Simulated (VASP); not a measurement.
# Ca8F15 (a cell with a defect) (fluorine vacancy hop in CaF2) in VASP: single point with HSE06

Aim: the single point of Ca8F15 (a cell with a defect) (fluorine vacancy hop in CaF2) with HSE06.

Everything below comes from runs of VASP 6.6.1. Logs are shortened: lines on timing, memory, paths and dates and some standing lists are left out, and cuts for length are marked.

### Step 1. The cell of the first run

The cell holds a defect, 23 atoms: a = 7.793 Å, b = 7.793 Å, c = 7.793 Å, α = 60.00°, β = 60.00°, γ = 60.00°.

### Step 2. Single point, HSE06

POSCAR

```
Ca8F15
1.0
    0.0000000000      5.5104352100      5.5104352100
    5.5104352100      0.0000000000      5.5104352100
    5.5104352100      5.5104352100      0.0000000000
Ca F
8 15
Direct
   -0.0007442580     -0.0008330870      0.0132385190
    0.0011009060      0.0010855730      0.4918208810
    0.0021088030      0.4968258160      0.0025284380
   -0.0216136470      0.5205518070      0.5034839160
    0.4969281410      0.0020067430      0.0024774220
    0.5207419770     -0.0218014030      0.5033305660
    0.4978294690      0.4978181310     -0.0049043120
    0.4998071760      0.4997153770      0.5127076770
    0.1260591410      0.1256332760      0.1263243700
    0.2494560490      0.2493530070      0.4936152120
    0.3732865340      0.3728606870      0.8796277390
    0.1290601340      0.6222477780      0.1328595060
    0.3693497980      0.8767943740      0.3867717360
    0.1320893590      0.6194019180      0.6178662150
    0.3670870320      0.8793574120      0.8711826680
    0.6222633890      0.1292271140      0.1330282060
    0.8768253070      0.3695209300      0.3864217330
    0.6194285570      0.1322520980      0.6174821920
    0.8793686550      0.3672445180      0.8713933730
    0.6087834270      0.6093196500      0.1417238300
    0.8787702300      0.8788161470      0.3748020170
    0.6201161640      0.6201644350      0.6332675290
    0.8896151130      0.8901551570      0.8611813760
```

INCAR.step1

```
SYSTEM = Ca8F15
PREC     = Accurate       ! precision mode
ENCUT    = 520            ! plane-wave cutoff, eV
EDIFF    = 1E-5           ! SCF threshold, eV
ISMEAR   = -1             ! smearing method
SIGMA    = 0.01           ! smearing width, eV
LREAL    = Auto         
LASPH    = .True.         ! aspherical terms in the spheres
NELM     = 100            ! most SCF steps
ALGO     = Normal         ! electronic algorithm
ISIF     = 2              ! what is computed and relaxed
LWAVE    = .True.         ! write WAVECAR
NBANDS   = 110            ! bands
GGA      = PE             ! functional
NELECT   = 184.0        
LUSENCCL = .False.
```

INCAR.step2

```
SYSTEM = Ca8F15
PREC     = Accurate       ! precision mode
ENCUT    = 520            ! plane-wave cutoff, eV
EDIFF    = 1E-6           ! SCF threshold, eV
ISMEAR   = -1             ! smearing method
SIGMA    = 0.01           ! smearing width, eV
LREAL    = Auto         
LASPH    = .True.         ! aspherical terms in the spheres
NELM     = 100            ! most SCF steps
ALGO     = Normal         ! electronic algorithm
ISIF     = 2              ! what is computed and relaxed
LWAVE    = .False.        ! write WAVECAR
LCHARG   = .True.         ! write CHGCAR
GGA      = PE             ! functional
LHFCALC  = .True.         ! exact exchange
HFSCREEN = 0.2079         ! screening, 1/A
PRECFOCK = Fast         
LELF     = .True.         ! ELF
LVHAR    = .True.       
NBANDS   = 110            ! bands
ISTART   = 1            
NELECT   = 184.0        
LUSENCCL = .False.
```

KPOINTS

```
Automatic mesh
0
Gamma
  1 1 1
  0 0 0
```

Potentials or basis: VASP PAW PBE potentials, release 64 (Ca_sv, F).

Run with:

```bash
> cat potpaw_PBE.64/Ca_sv/POTCAR potpaw_PBE.64/F/POTCAR > POTCAR
> cp INCAR.step1 INCAR
> mpirun -np 1 vasp_gam > vasp.out
> cp INCAR.step2 INCAR
> mpirun -np 1 vasp_gam > vasp.out
```

OUTCAR:

```text
SYSTEM = Ca8F15
   PREC = Accurate
   ENCUT = 520
   EDIFF = 1E-6
   ISMEAR = -1
   LREAL = Auto
   LASPH = .True.
   NELM = 100
   ISIF = 2
   GGA = PE
   LHFCALC = .True.
   HFSCREEN = 0.2079
   PRECFOCK = Fast
   ISTART = 1
   NELECT = 184.0

 ion  position               nearest neighbor table
   1  0.999  0.999  0.013-  21 2.30   9 2.33  15 2.34  19 2.35  23 2.37  12 2.40  16 2.40
   2  0.001  0.001  0.492-  21 2.30   9 2.33  13 2.35  17 2.35  23 2.36  18 2.43  14 2.43
   3  0.002  0.497  0.003-  11 2.36   9 2.36  12 2.44  19 2.44  17 2.44  14 2.45  20 2.51  23 2.51

   4  0.978  0.521  0.503-  10 2.11  21 2.28  22 2.28  14 2.35  19 2.35  17 2.36  12 2.37
   5  0.497  0.002  0.002-  11 2.36   9 2.36  16 2.44  15 2.44  13 2.45  18 2.45  23 2.50  20 2.50

   6  0.521  0.978  0.503-  10 2.11  21 2.28  22 2.28  18 2.35  15 2.35  13 2.36  16 2.36
   7  0.498  0.498  0.995-  22 2.30  11 2.32  16 2.35  12 2.35  20 2.35  15 2.43  19 2.43
   8  0.500  0.500  0.513-  22 2.30  11 2.34  18 2.34  14 2.34  20 2.37  17 2.40  13 2.40
   9  0.126  0.126  0.126-   2 2.33   1 2.33   5 2.36   3 2.36
  10  0.249  0.249  0.494-   4 2.11   6 2.11
  11  0.373  0.373  0.880-   7 2.32   8 2.34   5 2.36   3 2.36
  12  0.129  0.622  0.133-   7 2.35   4 2.37   1 2.40   3 2.44
  13  0.369  0.877  0.387-   2 2.35   6 2.36   8 2.40   5 2.45
  14  0.132  0.619  0.618-   8 2.34   4 2.35   2 2.43   3 2.45
  15  0.367  0.879  0.871-   1 2.34   6 2.35   7 2.43   5 2.44
  16  0.622  0.129  0.133-   7 2.35   6 2.36   1 2.40   5 2.44
  17  0.877  0.370  0.386-   2 2.35   4 2.36   8 2.40   3 2.44
  18  0.619  0.132  0.617-   8 2.34   6 2.35   2 2.43   5 2.45
  19  0.879  0.367  0.871-   1 2.35   4 2.35   7 2.43   3 2.44
  20  0.609  0.609  0.142-   7 2.35   8 2.37   5 2.50   3 2.51
  21  0.879  0.879  0.375-   6 2.28   4 2.28   1 2.30   2 2.30
  22  0.620  0.620  0.633-   6 2.28   4 2.28   8 2.30   7 2.30
  23  0.890  0.890  0.861-   2 2.36   1 2.37   5 2.50   3 2.51

  LATTYP: Found a face centered cubic cell.
 ALAT       =    11.0208704200

  Lattice vectors:

 A1 = (   0.0000000000,   5.5104352100,   5.5104352100)
 A2 = (   5.5104352100,   0.0000000000,   5.5104352100)
 A3 = (   5.5104352100,   5.5104352100,   0.0000000000)

Analysis of symmetry for initial positions (statically):
=====================================================================
 Subroutine PRICEL returns:
 Original cell was already a primitive cell.

 Routine SETGRP: Setting up the symmetry group for a
 face centered cubic supercell.

 Subroutine GETGRP returns: Found  1 space group operations
 (whereof  1 operations were pure point group operations)
 out of a pool of 48 trial point group operations.

[... 148 lines left out ...]
   EFERMI_NEDOS =   21; number of points for ismear=-14 and -15
   IALGO  =     38    algorithm
   IMIX   =      1    mixing-type and parameters
     AMIX     =   0.40;   BMIX     =  1.00
     AMIX_MAG =   1.60;   BMIX_MAG =  1.00
  volume/ion in A,a.u.               =      14.55        98.19
  Fermi-wavevector in a.u.,A,eV,Ry     =   1.341173  2.534450 24.473420  1.798746
  Thomas-Fermi vector in A             =   2.469428
   LORBIT       =      0    0 simple, 1 ext, 2 COOP (PROOUT), +10 PAW based schemes
   GGA     = PE    functional components
   LHFCALC =     T    Hartree Fock is set to
   PRECFOCK=fast      Normal, Fast or Accurate (Low or Medium for compatibility)
   ENCUT4O =  -1.0   cutoff for four orbital integrals eV
   NKREDX  =     1    reduce k-point grid by
   NKREDY  =     1    reduce k-point grid by
   NKREDZ  =     1    reduce k-point grid by
   AEXX    =    0.2500 exact exchange contribution
   HFSCREEN=    0.2079 screening length (either q_TF or 0.3 A-1)
   HFSCREENC=   0.2079 screening length for correlation (either q_TF or 0.3 A-1)
   ENCUTFOCK=  -1.0 apply spherical cutoff to Coloumb kernel
   IVDW    =     0    specifies the selected vdW correction
   LEPSILON=     F    determine dielectric tensor
   LRPA    =     F    only Hartree local field effects (RPA)
 non-spin polarized calculation
  energy-cutoff  :      520.00
  volume of cell :      334.65
 maximum number of plane-waves:      4545
 NGX is ok and might be reduce to    60
  NGX = 30; NGY = 30; NGZ = 30

 number of electron     184.0000005 magnetization

 Free energy of the ion-electron system (eV)
  ---------------------------------------------------
  ext. energy  EPLUGINS =         0.00000000
  ---------------------------------------------------
  free energy    TOTEN  =      -159.62315808 eV

  energy without entropy =     -159.62315808  energy(sigma->0) =     -159.62315808

 E-fermi :  -2.5545     XC(G=0):  -7.5976

 val. band max:       -2.8279603860   @ k =   0.0000   0.0000   0.0000
 cond. band min:       5.7668700335   @ k =   0.0000   0.0000   0.0000
 fundamental gap:      8.5948304195
 Fermi energy:        -2.5545419591

 k-point     1 :       0.0000    0.0000    0.0000
  band No.  band energies     occupation
      1     -41.1593      2.00000
      2     -41.1479      2.00000
      3     -41.0396      2.00000
      4     -41.0370      2.00000
      5     -41.0002      2.00000
      6     -40.9971      2.00000
[... 96 lines left out ...]
    103       9.0648      0.00000
    104       9.0723      0.00000
 [bands above 104 left out]

------------------------ aborting loop because EDIFF is reached ----------------------------------------

  FORCE on cell =-STRESS in cart. coord.  units (eV):
  Direction    XX          YY          ZZ          XY          YZ          ZX
  --------------------------------------------------------------------------------------
  -------------------------------------------------------------------------------------
  Total       -6.9474053     -6.9374107     -9.0041989     -1.0435102      0.0748233      0.0698751
  in kB      -33.2617824    -33.2139321    -43.1090018     -4.9959675      0.3582281      0.3345377
  external PRESSURE =     -36.5282388 kB  Pullay stress =       0.0000000 kB

 VOLUME and BASIS-vectors are now :
 -----------------------------------------------------------------------------
  energy-cutoff  :      520.00
  volume of cell :      334.65
      direct lattice vectors                 reciprocal lattice vectors
     0.000000000  5.510435210  5.510435210    -0.090736935  0.090736935  0.090736935
     5.510435210  0.000000000  5.510435210     0.090736935 -0.090736935  0.090736935
     5.510435210  5.510435210  0.000000000     0.090736935  0.090736935 -0.090736935

 POSITION                                       TOTAL-FORCE (eV/Angst)
 -----------------------------------------------------------------------------------
      5.57879      5.57928     11.01218         0.009764      0.006727     -0.010981
      2.71613      2.71621      0.01205        -0.014411     -0.015831     -0.030205
      2.75166      0.02555      2.74935        -0.017297      0.007786     -0.001008
      5.64288      8.16575      8.25980         0.016530     -0.045067     -0.001503
      0.02471      2.75194      2.74935         0.006790     -0.015864     -0.001013
      8.16387      5.64309      8.25981        -0.031785      0.010355     -0.001533
[... 15 lines left out ...]
      6.90696      6.90669      6.83449        -0.001610      0.010199      0.016760
      9.65063      9.64765      9.80731        -0.009517     -0.003053     -0.007530
 -----------------------------------------------------------------------------------
    total drift:                                0.002662     -0.000214      0.016070

  FREE ENERGIE OF THE ION-ELECTRON SYSTEM (eV)
  ---------------------------------------------------
  free  energy   TOTEN  =      -159.6231580765 eV

  energy  without entropy=     -159.6231580765  energy(sigma->0) =     -159.62315808
```

Wall time 2.6 min (1 × NVIDIA H100 80GB with 1 thread of AMD EPYC 7R13 (Zen 3), shared host); peak memory 1.4 GiB.

Results:

* Free energy: -159.6232 eV
* Largest force: 0.048 eV/Å

Forces on the atoms (eV/Å):
```
Ca   0.010  0.007 -0.011
Ca  -0.014 -0.016 -0.030
Ca  -0.017  0.008 -0.001
Ca   0.017 -0.045 -0.002
Ca   0.007 -0.016 -0.001
Ca  -0.032  0.010 -0.002
Ca  -0.014 -0.016  0.032
Ca   0.010  0.007  0.007
F    0.015  0.007  0.021
F    0.013  0.011  0.001
F   -0.013 -0.024 -0.019
F    0.027  0.012  0.014
F   -0.016  0.001 -0.014
F    0.026  0.000  0.022
F   -0.024  0.007 -0.018
F    0.007  0.025  0.013
F    0.003 -0.011 -0.016
F    0.001  0.030  0.020
F    0.005 -0.025 -0.022
F    0.020  0.025  0.013
F   -0.017 -0.005 -0.017
F   -0.002  0.010  0.017
F   -0.010 -0.003 -0.008
```

Caveat: the k points lie up to 0.99 Å⁻¹ apart; the cell carries a net charge on a neutralising background, which shifts energy and pressure; the cell is charged against a uniform background, so pressure and absolute levels hang on convention; the PAW data sets were made with another functional, which shifts forces and pressure a little.
